Iridium powder was loaded with helium and a little copper powder into a diamond anvil cell and compressed to 137 GPa, while synchrotron X-ray diffraction followed its cubic cell. The copper served as the pressure gauge. Rietveld refinement gave the cell length, and a third-order Birch-Murnaghan fit to the volumes gave the bulk modulus B₀ and its pressure derivative B₀′. The work is "Phase stability and electronic structure of iridium metal at the megabar range" (2019, doi:10.1038/s41598-019-45401-x).

| quantity, as the paper describes it | measured | unit | conditions | method | source |
| --- | --- | --- | --- | --- | --- |
| a: cubic lattice parameter at ambient pressure | 3.837 ± 0.001 | Å | ambient pressure | synchrotron powder XRD, Rietveld refinement; Ir metal powder | this paper |
| bulk modulus: B0 at ambient pressure, third-order Birch-Murnaghan | 339 ± 3 | GPa | ambient pressure | high-pressure powder XRD, equation of state fit; Ir powder in He medium, compressed to 137 GPa | this paper |
| bulk modulus derivative: B0' at ambient pressure, third-order Birch-Murnaghan | 5.3 ± 0.1 | – | ambient pressure | high-pressure powder XRD, equation of state fit; Ir powder in He medium, compressed to 137 GPa | this paper |

B₀ and B₀′ come from one fit and are correlated: a higher B₀ can be partly offset by a lower B₀′.

For a close-packed 5d metal, PBEsol is the natural first choice. Its gradient correction was designed for densities that vary slowly, as in a dense solid. PBE usually makes such cells about one percent too long, and a stretched lattice is a softer one. LDA usually errs towards short and stiff. A hybrid would cost far more and treats the electrons at the Fermi level of a metal poorly. With one atom in the primitive cell, seven volumes take about a minute of processor time, so LDA serves to show how much the choice matters, not to save effort.

The first VASP run below is the central point of the PBEsol equation of state. `GGA = PS` selects the functional, and `ISIF = 2` holds the cell fixed. The closing table gathers all seven volumes, from which B₀ and B₀′ are fitted.

Input:

```
=== INCAR ===
PREC = Accurate
ENCUT = 600
EDIFF = 1E-7
ISMEAR = 1
SIGMA = 0.1
LREAL = False
LASPH = True
NELM = 80
ALGO = Fast
ISIF = 2
LWAVE = False
LCHARG = False
GGA = PS
IBRION = 2
NSW = 40
EDIFFG = -0.01
=== KPOINTS ===
regular mesh
0
Gamma
  16 16 16
=== POSCAR ===
Ir
1.0
    0.0000000000      1.9172882864      1.9172882864
    1.9172882864      0.0000000000      1.9172882864
    1.9172882864      1.9172882864      0.0000000000
  Ir
     1
Direct
     0.0000000000000000    0.0000000000000000    0.0000000000000000
=== PAW datasets ===
Ir (PBE set)
[the cell comes from an earlier relaxation]
```

Run as:

```
mpirun -np 1 vasp_std > vasp.out
```

What it prints ([...] marks what is left out):

```
--- OSZICAR ---
N       E                     dE             d eps       ncg     rms          rms(c)
[...]
RMM:  18    -0.980953205664E+01   -0.45243E-07   -0.12881E-06  2316   0.111E-02    0.403E-03
RMM:  19    -0.980953208444E+01   -0.27807E-07   -0.20468E-07  1600   0.607E-03
   1 F= -.98095321E+01 E0= -.98094428E+01  d E =-.980953E+01
--- OUTCAR ---
 Subroutine INISYM returns: Found 48 space group operations
 Found    145 irreducible k-points:
   k-points           NKPTS =    145   k-points in BZ     NKDIM =    145   number of bands    NBANDS=      8
[...]
  in kB        0.0897562      0.0897562      0.0897562      0.0000000      0.0000000      0.0000000
  external PRESSURE =       0.0897562 kB  Pullay stress =       0.0000000 kB
[...]
 VOLUME and BASIS-vectors are now :
  energy-cutoff  :      600.00
  volume of cell :       14.10
      direct lattice vectors                 reciprocal lattice vectors
     0.000000000  1.917288286  1.917288286    -0.260784987  0.260784987  0.260784987
     1.917288286  0.000000000  1.917288286     0.260784987 -0.260784987  0.260784987
     1.917288286  1.917288286  0.000000000     0.260784987  0.260784987 -0.260784987
[...]
 POSITION                                       TOTAL-FORCE (eV/Angst)
      0.00000      0.00000      0.00000        -0.000000     -0.000000      0.000000
[...]
  FREE ENERGIE OF THE ION-ELECTRON SYSTEM (eV)
  free  energy   TOTEN  =        -9.8095320844 eV
  energy  without entropy=       -9.8092641466  energy(sigma->0) =       -9.80944277
[...]
 reached required accuracy - stopping structural energy minimisation
[...]
[table of the fit, gathered from the runs at each volume]
  V (A^3/cell)   E(sigma->0) (eV)   P (GPa)
      13.2501        -9.739710     28.14
      13.5320        -9.779740     17.61
      13.8140        -9.802321      8.26
      14.0959        -9.809443      0.01
      14.3778        -9.802876     -7.32
      14.6597        -9.784195    -13.80
      14.9416        -9.754801    -19.51
```

Time: 11 s of wall time (10 s of CPU time) on 1 MPI rank of Intel Xeon 6975P-C (Granite Rapids), shared host; peak memory 0.16 GiB.

The free energy and its zero-smearing extrapolation differ by only about 0.1 meV, so smearing is harmless here. The cell itself comes from a relaxation with `ISIF = 3`, where the lattice may change. The cubic constant is twice the component 1.917288286 in the lattice vectors.

The input, as changes against the previous one (- removed, + added):

```diff
-INCAR: ALGO = Fast
+INCAR: ALGO = Normal
-INCAR: EDIFFG = -0.01
+INCAR: EDIFFG = -0.005
-INCAR: ISIF = 2
+INCAR: ISIF = 3
-INCAR: NSW = 40
+INCAR: NSW = 90
-POSCAR: 1.91729 1.91729 0.00000
+POSCAR: 1.91729 1.91729 -0.00000
```

Launched with:

```
mpirun -np 1 vasp_std > vasp.out
```

Output ([...] marks what is left out):

```
--- OSZICAR ---
N       E                     dE             d eps       ncg     rms          rms(c)
[...]
DAV:  11    -0.980953207248E+01   -0.21588E-05   -0.14610E-06  3056   0.975E-03    0.936E-04
DAV:  12    -0.980953209140E+01   -0.18918E-07   -0.20920E-08  1920   0.190E-03
   1 F= -.98095321E+01 E0= -.98094428E+01  d E =-.980953E+01
--- OUTCAR ---
 Subroutine INISYM returns: Found 48 space group operations
 Found    145 irreducible k-points:
   k-points           NKPTS =    145   k-points in BZ     NKDIM =    145   number of bands    NBANDS=      8
[...]
  in kB        0.0489853      0.0489853      0.0489853     -0.0000000      0.0000000      0.0000000
  external PRESSURE =       0.0489853 kB  Pullay stress =       0.0000000 kB
[...]
 VOLUME and BASIS-vectors are now :
  energy-cutoff  :      600.00
  volume of cell :       14.10
      direct lattice vectors                 reciprocal lattice vectors
     0.000000000  1.917288286  1.917288286    -0.260784987  0.260784987  0.260784987
     1.917288286  0.000000000  1.917288286     0.260784987 -0.260784987  0.260784987
     1.917288286  1.917288286  0.000000000     0.260784987  0.260784987 -0.260784987
[...]
 POSITION                                       TOTAL-FORCE (eV/Angst)
      0.00000      0.00000      0.00000         0.000000      0.000000      0.000000
[...]
  FREE ENERGIE OF THE ION-ELECTRON SYSTEM (eV)
  free  energy   TOTEN  =        -9.8095320914 eV
  energy  without entropy=       -9.8092641842  energy(sigma->0) =       -9.80944279
[...]
 reached required accuracy - stopping structural energy minimisation
[...]
```

It took 6.9 s of wall time (6.5 s of CPU time) on 1 MPI rank of Intel Xeon 6975P-C (Granite Rapids), shared host; peak memory 0.16 GiB.

The remaining pressure is 0.049 kB, negligible beside the moduli in question. PBEsol and LDA then compare with experiment as follows, with the other levels included for B₀.

| quantity | level | computed | measured | computed − measured | CPU time in min (processor) |
| --- | --- | --- | --- | --- | --- |
| lattice constant a (Å) | PBEsol | 3.835 | 3.837 ± 0.001 | −0.002 (−0.1 %) | – |
|  | LDA | 3.820 |  | −0.017 (−0.4 %) | – |
| bulk modulus B₀ (GPa) | PBE, coarse k mesh, 300 eV (equation of state) | 345.1 | 339 ± 3 | +6.1 (+1.8 %) | 0.2 (Xeon 8488C) |
|  | LDA (equation of state) | 403.1 |  | +64.1 (+18.9 %) | 1.3 (EPYC 9R45) |
|  | PBE (equation of state) | 348.5 |  | +9.5 (+2.8 %) | 0.72 (Xeon 6975P) |
|  | PBE+D3(BJ) (equation of state) | 374.8 |  | +35.8 (+10.6 %) | 1.3 (EPYC 9R45) |
|  | PBEsol (equation of state) | 388.3 |  | +49.3 (+14.6 %) | 1.2 (Xeon 6975P) |
| bulk modulus pressure derivative B₀′ | PBEsol | 5.09 | 5.3 ± 0.1 | −0.21 (−4.0 %) | 1.2 (Xeon 6975P) |
|  | LDA | 5.06 |  | −0.24 (−4.5 %) | 1.3 (EPYC 9R45) |

The PBEsol cell is 0.002 Å short. The densities cited in the paper for 0 K and 293.15 K imply a thermal lengthening of about 0.005 Å, which the static calculation lacks. The paper states no temperature for the diffraction; room temperature is assumed here. Allowing for the lengthening, PBEsol is about 0.003 Å long and LDA about 0.012 Å short; zero-point motion, which by a rough Debye estimate lengthens the real cell by another 0.004 Å or so, would leave the two about equally far off.

The modulus is another matter: PBEsol is 49.3 GPa too stiff. Thermal and zero-point softening of a few percent, argued from theory, has the right sign but covers well under half of this. The correlation in the fit does not cover the rest. An earlier measurement in argon, cited in the paper, found 383(14) GPa, close to PBEsol, but with B₀′ = 3.1(8), whereas PBEsol gives 5.09. At 13.25 Å³ per atom PBEsol needs 28.14 GPa; the measured equation of state needs roughly 26 GPa.

The measured reference is itself unsettled. Another cited experiment, in magnesium oxide, gave 306(23) GPa. The authors judge that too low, and note that its curve fails against shock-wave data above 600 GPa, whereas their own, extrapolated, agrees with them. The handbook value, as recalled, is 355 GPa. Against that, PBEsol would still be too stiff, by about 9 %. The authors find their curve in very good agreement with earlier ab initio work, although that work has B₀ = 366 GPa and B₀′ = 5.0.

The remaining levels complete the picture.

| quantity | level | computed | measured | computed − measured | CPU time in min (processor) |
| --- | --- | --- | --- | --- | --- |
| lattice constant a (Å) | PBE, coarse k mesh, 300 eV | 3.874 | 3.837 ± 0.001 | +0.037 (+1.0 %) | – |
|  | PBE | 3.874 |  | +0.037 (+1.0 %) | – |
|  | PBE+D3(BJ) | 3.844 |  | +0.007 (+0.2 %) | – |
|  | AM05 | 3.825 |  | −0.012 (−0.3 %) | – |
| bulk modulus pressure derivative B₀′ | PBE, coarse k mesh, 300 eV | 5.13 | 5.3 ± 0.1 | −0.17 (−3.2 %) | 0.2 (Xeon 8488C) |
|  | PBE | 5.15 |  | −0.15 (−2.9 %) | 0.72 (Xeon 6975P) |
|  | PBE+D3(BJ) | 5.11 |  | −0.19 (−3.5 %) | 1.3 (EPYC 9R45) |

PBE came much nearer in B₀, at 348.5 GPa, but in a cell whose volume is 2.9 % too large. Compressed to the measured volume, its own B₀′ would raise the modulus to roughly 400 GPa, so the agreement owes much to the stretched lattice. The coarse PBE run came nearer still and used the least processor time, with a sparser mesh and half the cutoff; its 3.4 GPa shift from the finer run is too small for mesh or cutoff to explain the PBEsol miss. PBE+D3(BJ) also beats PBEsol for B₀.

For the cell, PBEsol paid off clearly against PBE, but not against LDA or AM05, which do about as well once thermal and zero-point lengthening are allowed for. PBE+D3(BJ) is then further off, too long by about 0.012 Å or more. For B₀ it did not pay off. For B₀′ all levels lie between 5.06 and 5.15, a spread within the measured error, so they cannot be ranked; all fall below the measured 5.3 by more than that error. An RPBE relaxation and an r²SCAN equation of state were planned but did not finish in time.

The largest doubt is how much of the 49.3 GPa belongs to PBEsol itself. The runs shown omit spin-orbit coupling, which is strong in iridium, and the fit spans about −20 to 28 GPa where experiment reached 137 GPa. A PBEsol equation of state with that coupling, carried over the measured range, would separate these causes from the functional.

Results with r2SCAN are not shown here.
